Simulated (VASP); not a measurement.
# SiNi3: the relaxed cell at several levels

Which functional gives the lattice of SiNi3 as experiment finds it, and is a dearer one worth its cost? The levels: PBE, LDA, r2SCAN and PBE + D3(BJ). The start is a cell from a database of measured crystal structures.

Calculated with VASP 6.6.1; PBE, spin-polarised from a ferromagnetic start; plane waves and PAW (Si, Ni), in the first sound run; inputs show where later runs differ.

Report form: the programs' logs are mostly left out.

**1. The starting structure**

Before any relaxation, the start is as follows. It takes space group Pm-3m (No. 221, cubic). Conventional cell: a = 3.551 Å, b = 3.551 Å, c = 3.551 Å, α = 90.00°, β = 90.00°, γ = 90.00°. Nearest to Si lie 12 Ni at 2.51 Å. Ni has 4 Si at 2.51 Å and 8 Ni at 2.51 Å nearest. Farther neighbours are not listed.

**2. Relaxation with PBE**

Properties are meant for the cell that this level of theory prefers, so cell and atoms are relaxed first (ISIF = 3) until forces and stress are small; EDIFFG sets the threshold. PBE, the usual starting point, adds the gradient of the density.

The input, INCAR:

```
SYSTEM = SiNi3
PREC = Accurate
ENCUT = 520
EDIFF = 1E-06
NELM = 100
ISMEAR = -1
SIGMA = 0.05
LREAL = .FALSE.
ALGO = Normal
GGA = PE
NBANDS = 27
ISPIN = 2
MAGMOM = 0 1 1 1
LASPH = .TRUE.
LMAXMIX = 4
LORBIT = 11
LWAVE = .FALSE.
LCHARG = .FALSE.
KPAR = 2
IBRION = 2
NSW = 60
ISIF = 3
EDIFFG = -0.01
```

The input, POSCAR:

```
SiNi3
1.0
    3.5511000000      0.0000000000      0.0000000000
    0.0000000000      3.5511000000      0.0000000000
    0.0000000000      0.0000000000      3.5511000000
Si Ni
1 3
Direct
    0.0000000000      0.0000000000      0.0000000000
    0.0000000000      0.5000000000      0.5000000000
    0.5000000000      0.0000000000      0.5000000000
    0.5000000000      0.5000000000      0.0000000000
```

The input, KPOINTS:

```
Automatic mesh
0
Gamma
6 6 6
0 0 0
```

Potentials, in the order of the species: Si and Ni (PBE family, release 64).

Started as:

```
$ mpirun -np 2 vasp_std
```

Elapsed: 33 s, on 2 MPI ranks of AMD EPYC 9R45, shared host; peak memory 0.33 GiB; 57 s of CPU time.

The moments of the start collapse, so the state is non-magnetic; other starts or orders were not tried. The k-mesh is coarse for a metal. The run keeps the 48 symmetry operations of its start, so it cannot find a distortion of lower symmetry.

Relaxation path:

| step | energy less that of the first step (eV) | largest force (eV/Å) | pressure (GPa) | volume (Å³) |
| --- | --- | --- | --- | --- |
| 1 | 0.0000 | 0.0000 | -7.26 | 44.78 |
| 2 | -0.0003 | 0.0000 | 8.51 | 41.57 |
| 3 | -0.0394 | 0.0000 | 0.02 | 43.12 |

| conventional cell, symmetrised | before | after | change |
| --- | --- | --- | --- |
| a (Å) | 3.551 | 3.507 | -1.3 % |
| b (Å) | 3.551 | 3.507 | -1.3 % |
| c (Å) | 3.551 | 3.507 | -1.3 % |
| volume (Å³/atom) | 11.20 | 10.78 | -3.7 % |

The relaxed structure:

```xyz
4
Lattice="3.5066 0.0000 0.0000 0.0000 3.5066 0.0000 0.0000 0.0000 3.5066" Properties=species:S:1:pos:R:3 pbc="T T T"
Si    0.0000    0.0000    0.0000
Ni    0.0000    1.7533    1.7533
Ni    1.7533    0.0000    1.7533
Ni    1.7533    1.7533    0.0000
```

Numbers from this step:

| Item | Value |
| --- | --- |
| electrons | 34 |
| bands | 27 |
| irreducible k-points | 20 |
| symmetry operations | 48 |
| free energy (TOTEN) | -23.69 eV |
| energy at zero smearing | -23.68 eV |
| Fermi energy | 10.67 eV |
| pressure | 0.01672 GPa |
| metallic | yes |
| SCF cycles over all ionic steps | 33 |

The spin moment in the PAW sphere vanishes on all atoms.

It ends with forces that vanish by symmetry and a pressure of 0.02 GPa. The volume lies -3.7 % from that of the database's start, which holds the thermal and zero-point expansion of its experiment. The conventional cell has a = 3.507 Å. Against its usual tendency, PBE gives a cell smaller than the listed one.

**3. Relaxation with LDA**

This step: LDA, spin-polarised from a ferromagnetic start; plane waves and PAW (Si, Ni) (VASP 6.6.1).

LDA, the lowest rung, knows the local density alone.

INCAR: that of step 2 with these lines changed.

```diff
@@ -9,3 +9,3 @@
 ALGO = Normal
-GGA = PE
+GGA = CA
 NBANDS = 27
```

POSCAR is that of step 2.

KPOINTS is that of step 2.

Started as:

```
$ mpirun -np 2 vasp_std
```

It took 34 s on 2 MPI ranks; peak memory 0.3 GiB.

The PAW data sets were made with PBE, though LDA sets exist; this is a small mismatch. After so large a change of volume the plane waves of the start cell no longer fit, so the final stress carries a basis-set error.

Relaxation path:

| step | energy less that of the first step (eV) | largest force (eV/Å) | pressure (GPa) | volume (Å³) |
| --- | --- | --- | --- | --- |
| 1 | 0.0000 | 0.0000 | -20.30 | 44.78 |
| 2 | 0.1427 | 0.0000 | 37.14 | 36.20 |
| 3 | -0.3017 | 0.0000 | -0.49 | 40.56 |
| 4 | -0.3018 | 0.0000 | -0.09 | 40.48 |

| conventional cell, symmetrised | before | after | change |
| --- | --- | --- | --- |
| a (Å) | 3.551 | 3.434 | -3.3 % |
| b (Å) | 3.551 | 3.434 | -3.3 % |
| c (Å) | 3.551 | 3.434 | -3.3 % |
| volume (Å³/atom) | 11.20 | 10.12 | -9.6 % |

Final coordinates:

```xyz
4
Lattice="3.4336 0.0000 0.0000 0.0000 3.4336 0.0000 0.0000 0.0000 3.4336" Properties=species:S:1:pos:R:3 pbc="T T T"
Si    0.0000    0.0000    0.0000
Ni    0.0000    1.7168    1.7168
Ni    1.7168    0.0000    1.7168
Ni    1.7168    1.7168    0.0000
```

This step gave:

| Property | Result |
| --- | --- |
| free energy (TOTEN) | -27.91 eV |
| energy at zero smearing | -27.90 eV |
| Fermi energy | 11.28 eV |
| pressure | -0.08705 GPa |
| SCF cycles over all ionic steps | 40 |

It ends at 10.12 Å³/atom, -9.6 % from the start, with -0.09 GPa left. The conventional cell has a = 3.434 Å.

**4. Relaxation with r2SCAN**

This step: r2SCAN, spin-polarised from a ferromagnetic start; plane waves and PAW (Si, Ni) (VASP 6.6.1).

r2SCAN adds the kinetic-energy density, costs more than a GGA and is run with LASPH.

INCAR: that of step 3 with these lines changed.

```diff
@@ -9,3 +9,4 @@
 ALGO = Normal
-GGA = CA
+METAGGA = R2SCAN
+LASPH = .TRUE.
 NBANDS = 27
@@ -13,3 +14,2 @@
 MAGMOM = 0 1 1 1
-LASPH = .TRUE.
 LMAXMIX = 4
```

POSCAR is that of step 3.

KPOINTS is that of step 3.

Started as:

```
$ mpirun -np 2 vasp_std
```

Run time: 3 min. Hardware: 2 MPI ranks; peak memory 0.36 GiB; 5.3 min of CPU time.

The PAW data sets were made with PBE, which is usual practice but a small mismatch for other functionals.

Relaxation path:

| step | energy less that of the first step (eV) | largest force (eV/Å) | pressure (GPa) | volume (Å³) |
| --- | --- | --- | --- | --- |
| 1 | 0.0000 | 0.0000 | -14.40 | 44.78 |
| 2 | 0.0421 | 0.0000 | 21.78 | 38.57 |
| 3 | -0.1511 | 0.0000 | -0.24 | 41.69 |
| 4 | -0.1511 | 0.0000 | 0.12 | 41.62 |

| conventional cell, symmetrised | before | after | change |
| --- | --- | --- | --- |
| a (Å) | 3.551 | 3.466 | -2.4 % |
| b (Å) | 3.551 | 3.466 | -2.4 % |
| c (Å) | 3.551 | 3.466 | -2.4 % |
| volume (Å³/atom) | 11.20 | 10.41 | -7.0 % |

The relaxed structure:

```xyz
4
Lattice="3.4656 0.0000 0.0000 0.0000 3.4656 0.0000 0.0000 0.0000 3.4656" Properties=species:S:1:pos:R:3 pbc="T T T"
Si    0.0000    0.0000    0.0000
Ni    0.0000    1.7328    1.7328
Ni    1.7328    0.0000    1.7328
Ni    1.7328    1.7328    0.0000
```

It ends at 10.41 Å³/atom, -7.0 % from the start, with 0.12 GPa left. The conventional cell has a = 3.466 Å.

**5. Relaxation with PBE + D3(BJ)**

This step: PBE with D3(BJ), spin-polarised from a ferromagnetic start; plane waves and PAW (Si, Ni) (VASP 6.6.1).

A dispersion term adds the long-range attraction that semilocal functionals lack. D3 with Becke-Johnson damping keeps a finite attraction at short range.

INCAR: that of step 4 with these lines changed.

```diff
@@ -9,4 +9,4 @@
 ALGO = Normal
-METAGGA = R2SCAN
-LASPH = .TRUE.
+GGA = PE
+IVDW = 12
 NBANDS = 27
@@ -14,2 +14,3 @@
 MAGMOM = 0 1 1 1
+LASPH = .TRUE.
 LMAXMIX = 4
```

POSCAR is that of step 4.

KPOINTS is that of step 4.

Started as:

```
$ mpirun -np 2 vasp_std
```

Elapsed: 35 s, on 2 MPI ranks; peak memory 0.36 GiB; 60 s of CPU time.

Dispersion corrections of this kind ignore metallic screening and tend to overbind metals.

Relaxation path:

| step | energy less that of the first step (eV) | largest force (eV/Å) | pressure (GPa) | volume (Å³) |
| --- | --- | --- | --- | --- |
| 1 | 0.0000 | 0.0000 | -14.22 | 44.78 |
| 2 | 0.0254 | 0.0000 | 20.63 | 38.64 |
| 3 | -0.1517 | 0.0000 | -0.14 | 41.65 |

| conventional cell, symmetrised | before | after | change |
| --- | --- | --- | --- |
| a (Å) | 3.551 | 3.466 | -2.4 % |
| b (Å) | 3.551 | 3.466 | -2.4 % |
| c (Å) | 3.551 | 3.466 | -2.4 % |
| volume (Å³/atom) | 11.20 | 10.41 | -7.0 % |

The relaxed structure:

```cif
data_structure
_symmetry_space_group_name_H-M 'P 1'
_symmetry_Int_Tables_number 1
_cell_length_a 3.4662
_cell_length_b 3.4662
_cell_length_c 3.4662
_cell_angle_alpha 90.000
_cell_angle_beta 90.000
_cell_angle_gamma 90.000
_cell_volume 41.65
loop_
_atom_site_label
_atom_site_type_symbol
_atom_site_fract_x
_atom_site_fract_y
_atom_site_fract_z
_atom_site_occupancy
Si1 Si 0.00000 0.00000 0.00000 1
Ni2 Ni 0.00000 0.50000 0.50000 1
Ni3 Ni 0.50000 0.00000 0.50000 1
Ni4 Ni 0.50000 0.50000 0.00000 1
```

It ends at 10.41 Å³/atom, -7.0 % from the start, with -0.14 GPa left. The conventional cell has a = 3.466 Å. Against plain PBE, the dispersion term moves a by -1.2 %.

**6. The cells as a table**

This step: relaxed cells at several levels; plane waves and PAW (VASP 6.6.1).

No new run; the numbers come from the runs before.

Lengths are those of the conventional cell; cost is the wall time of each run, as given at its step, times its ranks, without the set-up around it. Results by level, by row:

| level | volume (Å³/atom) | change from the start (%) | a (Å) | largest site moment (μB) | cost (core minutes) |
| --- | --- | --- | --- | --- | --- |
| PBE | 10.78 | -3.7 | 3.507 | 0 | 1.1 |
| LDA | 10.12 | -9.6 | 3.434 | 0 | 1.13 |
| r2SCAN | 10.41 | -7 | 3.466 | 0 | 5.97 |
| PBE + D3(BJ) | 10.41 | -7 | 3.466 | 0 | 1.17 |

**7. Results**

```yaml
volume_pbe: 10.78 Å³/atom
volume_lda: 10.12 Å³/atom
volume_r2scan: 10.41 Å³/atom
volume_pbe_d3_bj: 10.41 Å³/atom
```

What this shows: For SiNi3 the levels give volumes between 10.12 Å³/atom (LDA) and 10.78 Å³/atom (PBE), a spread of 6.5 %, while the cost of the finished runs spans a factor of 5.4. Against the volume of the start, a cell from experiment, PBE comes nearest (-3.7 %) and LDA lies farthest (-9.6 %); thermal expansion is in that cell alone. The costs hold the number of ionic steps as well as the price of the functional. All runs lost the moments they were started with, so they describe a non-magnetic state; an order that doesn't fit this cell would change the volume. Adding D3(BJ) to PBE changes the volume by -3.4 % (a by -1.2 %). Pairwise corrections of the D and TS kind ignore the screening in a metal, so they may overbind here. Within 0.02 Å all end in space group Pm-3m; the runs can't lower the symmetry of the start. The k-sampling is coarse for a metal, so the Fermi level, moments, pressures and the shape of the cell carry errors. Only the typed magnetic starts were tried, so the magnetic ground state may differ and with it the other results. Each is a single relaxation on the plane waves of the start cell, so larger changes of volume carry a basis-set error that was not tested here. Zero-point and thermal expansion are not included.

[Lines on the potential files, build, host, timing and source positions are cut from VASP's logs without a mark.]

[Logs are printed without paths, hosts, clocks, repeated set-up lines and the standing remarks that a program may print on its own settings, such as how far it seeks lower states.]

[Hosts, paths, dates, database ids (printed as entryN), source tags and the programs' standing remarks are cut or masked in the printed files.]

[A measured line is paired with the nearest computed mode of its activity, which favours agreement.]

[In band tables of VASP the shares of atoms and orbitals are scaled to a sum of 1 inside the atoms' spheres.]
